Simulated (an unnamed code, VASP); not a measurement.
## Cross-check of Al2O3 between VASP and the unnamed code

One calculation is typed for both programs; each brings its own data sets. How far apart do they land? The cell is taken from a series of runs on this material, whose earlier steps may have relaxed, scaled, displaced or heated it; both programs get it as it stands.

Program: the unnamed code. Level of theory: plane waves, with VASP 6.6.1 beside it; PBEsol. Results are calculated unless marked as measured.

**1. Set-up**

It takes space group C2/c (No. 15, monoclinic). Conventional cell: a = 8.761 Å, b = 5.736 Å, c = 5.100 Å, α = 90.00°, β = 114.24°, γ = 90.00°. Nearest to Al lie 5 O at 1.77 to 1.99 Å. Nearest to O lie 3 Al at 1.77 to 1.88 Å. O has 4 Al at 1.87 to 1.99 Å nearest. Farther neighbours and most contacts between anions are not listed.

Coordinates:

```
Al O
1.0
     4.38040   -2.86801    0.03242
     4.38040    2.86801    0.03242
    -2.12830    0.00000    4.63483
Al O
4 6
Direct
  0.07371 0.25633 0.57996
  0.92629 0.74367 0.42004
  0.25633 0.07371 0.07996
  0.74367 0.92629 0.92004
  0.17641 0.39490 0.34917
  0.04224 0.95776 0.25000
  0.60510 0.82359 0.15083
  0.82359 0.60510 0.65083
  0.95776 0.04224 0.75000
  0.39490 0.17641 0.84917
```

**2. VASP: relaxation of cell and atoms, PBEsol**

The relaxed volume is the usual yardstick between codes: in a stiff, nearly cubic crystal its relative difference is about their pressure difference at one cell divided by the bulk modulus.

Lines of VASP's logs that name or quote its potential files are left out.

INCAR reads:

```
SYSTEM = Al2O3
PREC = Accurate
ENCUT = 600
EDIFF = 1E-07
NELM = 120
ISMEAR = 0
SIGMA = 0.01
LREAL = .FALSE.
ALGO = Normal
GGA = PS
NBANDS = 34
LORBIT = 11
LWAVE = .FALSE.
LCHARG = .FALSE.
ISIF = 3
IBRION = 2
NSW = 80
EDIFFG = -0.005
LASPH = .TRUE.
GGA_COMPAT = .FALSE.
NELMIN = 4
EFERMI = MIDGAP
KPAR = 2
```

POSCAR reads:

```
Al2O3
1.0
    4.3804030000     -2.8680130000      0.0324160000
    4.3804030000      2.8680130000      0.0324160000
   -2.1282960000      0.0000000000      4.6348330000
Al O
4 6
Direct
    0.0737145130      0.2563256100      0.5799633815
    0.9262853210      0.7436742240      0.4200364051
    0.2563257499      0.0737146529      0.0799634874
    0.7436741979      0.9262852949      0.9200362976
    0.1764137290      0.3948963509      0.3491705985
    0.0422428220      0.9577571519      0.2499999462
    0.6051036229      0.8235862449      0.1508292940
    0.8235862710      0.6051036491      0.6508294015
    0.9577571258      0.0422427958      0.7499998387
    0.3948962111      0.1764135891      0.8491704926
```

KPOINTS reads:

```
Automatic mesh
0
Gamma
4 4 4
0 0 0
```

PAW data sets: Al and O (PBE family, release 64).

Started as:

```sh
> mpirun -np 2 vasp_std
```

Numbers of over 12 decimals in the logs are rounded to 6 here.

What it wrote:

```text
[banner, memory and clock lines left out]
running    2 mpi-ranks, on    1 nodes
 distrk:  each k-point on    1 cores,    2 groups
 distr:  one band on    1 cores,    1 groups

 POSCAR found type information on POSCAR AlO
 POSCAR found :  2 types and      10 ions
|                                                                             |
|               ----> ADVICE to this user running VASP <----                  |
|                                                                             |
|     You enforced a specific xc type in the INCAR file but a different       |
|     [... a line on the potential file left out ...]
|     I HOPE YOU KNOW WHAT YOU ARE DOING!                                     |
|                                                                             |

 LDA part: xc-table for (Slater+PW92), standard interpolation
 POSCAR, INCAR and KPOINTS ok, starting setup
 FFT: planning ... GRIDC
 FFT: planning ... GRID_SOFT
 FFT: planning ... GRID
 WAVECAR not read
 entering main loop
       N       E                     dE             d eps       ncg     rms          rms(c)
DAV:   1     0.275296947806E+03    0.27530E+03   -0.26326E+04  1632   0.145E+03
DAV:   2    -0.663344437112E+02   -0.34163E+03   -0.32737E+03  2140   0.298E+02
DAV:   3    -0.863809461686E+02   -0.20047E+02   -0.19951E+02  2086   0.761E+01
DAV:   4    -0.866071499749E+02   -0.22620E+00   -0.22601E+00  2040   0.911E+00
DAV:   5    -0.866106186789E+02   -0.34687E-02   -0.34679E-02  2056   0.113E+00    0.181E+01
DAV:   6    -0.773493660676E+02    0.92613E+01   -0.34021E+01  1924   0.307E+01    0.678E+00
DAV:   7    -0.772126237352E+02    0.13674E+00   -0.77911E-01  1942   0.476E+00    0.353E+00
DAV:   8    -0.771389179130E+02    0.73706E-01   -0.13558E-01  2010   0.273E+00    0.721E-01
DAV:   9    -0.771428231761E+02   -0.39053E-02   -0.21389E-02  2040   0.997E-01    0.344E-01
DAV:  10    -0.771456953670E+02   -0.28722E-02   -0.56442E-03  1814   0.435E-01    0.187E-01
DAV:  11    -0.771460279710E+02   -0.33260E-03   -0.16406E-03  1966   0.328E-01    0.678E-02
DAV:  12    -0.771461495451E+02   -0.12157E-03   -0.37940E-04  1806   0.131E-01    0.157E-02
DAV:  13    -0.771461618172E+02   -0.12272E-04   -0.79132E-05  2080   0.581E-02    0.130E-02
DAV:  14    -0.771461628333E+02   -0.10161E-05   -0.15271E-05  1904   0.336E-02    0.477E-03
DAV:  15    -0.771461637839E+02   -0.95059E-06   -0.58753E-06  1910   0.141E-02    0.208E-03
DAV:  16    -0.771461637591E+02    0.24796E-07   -0.22866E-07  1696   0.358E-03
   1 F= -.77146164E+02 E0= -.77146164E+02  d E =-.771462E+02
[...]
2 F= -.77146230E+02 E0= -.77146230E+02  d E =-.660346E-04
[...]
3 F= -.77146231E+02 E0= -.77146231E+02  d E =-.667753E-04
[...]
4 F= -.77146252E+02 E0= -.77146252E+02  d E =-.217783E-04
[...]
5 F= -.77146254E+02 E0= -.77146254E+02  d E =-.235156E-04
 curvature:  -0.55 expect dE=-0.241E-04 dE for cont linesearch -0.265E-08
 trial: gam= 0.70195 g(F)=  0.104E-04 g(S)=  0.331E-04 ort = 0.644E-06 (trialstep = 0.936E+00)
 search vector abs. value=  0.872E-04
 bond charge predicted
       N       E                     dE             d eps       ncg     rms          rms(c)
DAV:   1    -0.771463197789E+02   -0.65690E-04   -0.58914E-03  1636   0.479E-01    0.424E-02
DAV:   2    -0.771462944403E+02    0.25339E-04   -0.82800E-05  2070   0.606E-02    0.238E-02
DAV:   3    -0.771462821036E+02    0.12337E-04   -0.29279E-05  1996   0.470E-02    0.731E-03
DAV:   4    -0.771462814949E+02    0.60875E-06   -0.60150E-06  1966   0.169E-02    0.453E-03
DAV:   5    -0.771462812170E+02    0.27786E-06   -0.30855E-06  1928   0.116E-02    0.160E-03
DAV:   6    -0.771462811678E+02    0.49199E-07   -0.23812E-07  1294   0.471E-03
   6 F= -.77146281E+02 E0= -.77146281E+02  d E =-.271178E-04
 trial-energy change:   -0.000027  1 .order   -0.000031   -0.000041   -0.000020
 step:   1.8414(harm=  1.8414)  dis= 0.00089  next Energy=   -77.146295 (dE=-0.405E-04)
 reached required accuracy - stopping structural energy minimisation
```

Hardware: 2 MPI ranks of Intel Xeon Platinum 8375C at 2.90GHz (Ice Lake), shared host.

OUTCAR, selected parts (step 2):

```text
ion  position               nearest neighbor table
   1  0.074  0.256  0.580-  10 1.77   8 1.77   6 1.87   5 1.88   9 1.99   2 2.68   3 2.76   3 2.76
                             2 2.86
   2  0.926  0.744  0.420-   7 1.77   5 1.77   9 1.87   8 1.88   6 1.99   1 2.68   4 2.76   4 2.76
                             1 2.86
   3  0.256  0.074  0.080-   5 1.77   7 1.77   9 1.87  10 1.88   6 1.99   4 2.68   1 2.76   1 2.76
                             4 2.86
   4  0.744  0.926  0.920-   8 1.77  10 1.77   6 1.87   7 1.88   9 1.99   3 2.68   2 2.76   2 2.76
                             3 2.86
   5  0.176  0.395  0.349-   3 1.77   2 1.77   1 1.88
   6  0.042  0.958  0.250-   1 1.87   4 1.87   3 1.99   2 1.99
   7  0.605  0.824  0.151-   2 1.77   3 1.77   4 1.88
   8  0.824  0.605  0.651-   4 1.77   1 1.77   2 1.88
   9  0.958  0.042  0.750-   2 1.87   3 1.87   1 1.99   4 1.99
  10  0.395  0.176  0.849-   1 1.77   4 1.77   3 1.88

  LATTYP: Found a base centered monoclinic cell.
 ALAT       =     8.7610458826
 B/A-ratio  =     0.6547193197
 C/A-ratio  =     0.5821370595
 COS(beta)  =    -0.4105660118

 Subroutine GETGRP returns: Found  4 space group operations
 (whereof  2 operations were pure point group operations)

The static configuration has the point symmetry S_2 .
 The point group associated with its full space group is C_2h.

 Found     24 irreducible k-points:

   k-points           NKPTS =     24   k-points in BZ     NKDIM =     24   number of bands    NBANDS=     34

   dimension x,y,z NGX =    42 NGY =   42 NGZ =   42
   dimension x,y,z NGXF=    84 NGYF=   84 NGZF=   84

   ENCUT  =  600.0 eV  44.10 Ry    6.64 a.u.  10.46 10.46 10.19*2*pi/ulx,y,z

   NELECT =      48.0000    total number of electrons

 k-points in reciprocal lattice and weights: Automatic mesh
   0.00000000  0.00000000  0.00000000       0.016
   0.25000000  0.00000000  0.00000000       0.062
   0.50000000  0.00000000  0.00000000       0.031
   0.25000000  0.25000000  0.00000000       0.031
   0.50000000  0.25000000  0.00000000       0.062
  -0.25000000  0.25000000  0.00000000       0.031
   0.50000000  0.50000000  0.00000000       0.016
  -0.00000000 -0.00000000  0.25000000       0.031
   0.25000000 -0.00000000  0.25000000       0.062
[...]
-0.25000000  0.25000000  0.50000000       0.031
   0.50000000  0.50000000  0.50000000       0.016

 average (electrostatic) potential at core
       1 -74.7496       2 -74.7496       3 -74.7496       4 -74.7496       5 -70.3336
       6 -71.1501       7 -70.3337       8 -70.3337       9 -71.1501      10 -70.3336

 E-fermi :   4.7712

 k-point     1 :       0.0000    0.0000    0.0000
  band No.  band energies     occupation
    ...
     20       1.5232      2.00000
     21       1.8266      2.00000
     22       1.8458      2.00000
     23       2.3467      2.00000
     24       2.4749      2.00000
     25       7.0675      0.00000
     26      10.7531      0.00000
     27      11.6314      0.00000
     28      11.8176      0.00000
     29      11.9051      0.00000
    ...

 k-point     2 :       0.2500    0.0000    0.0000
  band No.  band energies     occupation
    ...
     20       1.3624      2.00000
     21       1.6936      2.00000
     22       1.7672      2.00000
     23       2.0987      2.00000
     24       2.3446      2.00000
     25       7.8918      0.00000
     26      10.6957      0.00000
     27      11.3045      0.00000
     28      11.4652      0.00000
     29      11.8437      0.00000
    ...

 k-point     3 :       0.5000    0.0000    0.0000
  band No.  band energies     occupation
    ...
     20       1.2730      2.00000
     21       1.5051      2.00000
     22       1.7184      2.00000
     23       1.8692      2.00000
     24       2.1313      2.00000
     25       9.0803      0.00000
     26      10.0634      0.00000
     27      11.1589      0.00000
     28      11.1856      0.00000
     29      11.8838      0.00000
    ...

  Total       -0.0128319      0.0238585     -0.0339537      0.0000000      0.0000000      0.0097266
  in kB       -0.1760105      0.3272589     -0.4657308      0.0000000      0.0000000      0.1334170
  external PRESSURE =      -0.1048275 kB  Pullay stress =       0.0000000 kB

  energy-cutoff  :      600.00
  volume of cell :      116.81
      direct lattice vectors                 reciprocal lattice vectors
     4.377198813 -2.869370713  0.031062638     0.113857306 -0.174254235  0.052279418
     4.377198813  2.869370713  0.031062638     0.113857306  0.174254235  0.052279418
    -2.128170985  0.000000000  4.634860568    -0.001526134  0.000000000  0.215055472

 POSITION                                       TOTAL-FORCE (eV/Angst)
 -----------------------------------------------------------------------------------
      0.20976      0.52456      2.69959         0.003487     -0.001921      0.002754
      6.41646     -0.52456      1.99740        -0.003487      0.001921     -0.002754
      1.27385     -0.52456      0.38216         0.003487      0.001921      0.002754
      5.35238      0.52456      4.31483        -0.003487     -0.001921     -0.002754
      1.75809      0.62753      1.63567         0.000782     -0.001277     -0.001069
      3.84516      2.62791      1.18978         0.000000      0.000365      0.000000
      5.93222      0.62753      0.74389        -0.000782     -0.001277      0.001069
      4.86814     -0.62753      3.06132        -0.000782      0.001277      0.001069
      2.78107     -2.62791      3.50721         0.000000     -0.000365      0.000000
      0.69400     -0.62753      3.95310         0.000782      0.001277     -0.001069
 -----------------------------------------------------------------------------------
    total drift:                                0.001311     -0.000159      0.002333

  FREE ENERGIE OF THE ION-ELECTRON SYSTEM (eV)
  ---------------------------------------------------
  free  energy   TOTEN  =       -77.1462811678 eV

  energy  without entropy=      -77.1462811678  energy(sigma->0) =      -77.14628117

 reached required accuracy - stopping structural energy minimisation

 total charge
# of ion       s       p       d       tot
------------------------------------------
    1        0.330   0.424   0.000   0.754
    2        0.330   0.424   0.000   0.754
    3        0.330   0.424   0.000   0.754
    4        0.330   0.424   0.000   0.754
    5        1.542   3.622   0.000   5.164
    6        1.541   3.594   0.000   5.135
    7        1.542   3.622   0.000   5.164
    8        1.542   3.622   0.000   5.164
    9        1.541   3.594   0.000   5.135
   10        1.542   3.622   0.000   5.164
--------------------------------------------------
tot         10.568  23.375   0.000  33.942

[... 3 further parts left out ...]
```

CONTCAR:

```
Al2O3
   1.00000000000000
     4.3771988125648580   -2.8693707134771458    0.0310626384672139
     4.3771988125648580    2.8693707134771458    0.0310626384672139
    -2.1281709845706520    0.0000000000000000    4.6348605684526856
  Al              O
     4     6
Direct
     0.0736088698211403    0.2564231325525170    0.5802404728325775
     0.9263909641788602    0.7435767014474836    0.4197593137674227
     0.2564232724525197    0.0736090097211430    0.0802405787325773
     0.7435766753474796    0.9263909380788563    0.9197592062674226
     0.1763327942338502    0.3950334645668778    0.3490763626914539
     0.0420757719566747    0.9579242019433214    0.2499999461999991
     0.6049665092331236    0.8236671796661459    0.1509235298085461
     0.8236672057661498    0.6049665354331222    0.6509236373085461
     0.9579241758433246    0.0420757457566761    0.7499998386999991
     0.3950333247668769    0.1763326543338546    0.8490762567914540
```

[end of part 1 of 2]

[Lines on the potential files, build, host, timing and source positions are cut from VASP's logs without a mark.]

[Logs are printed without paths, hosts, clocks, repeated set-up lines and the standing remarks that a program may print on its own settings, such as how far it seeks lower states.]

[Hosts, paths, dates, database ids (printed as entryN), source tags and the programs' standing remarks are cut or masked in the printed files.]

[VASP runs that did not converge can be left out without a line of their own.]
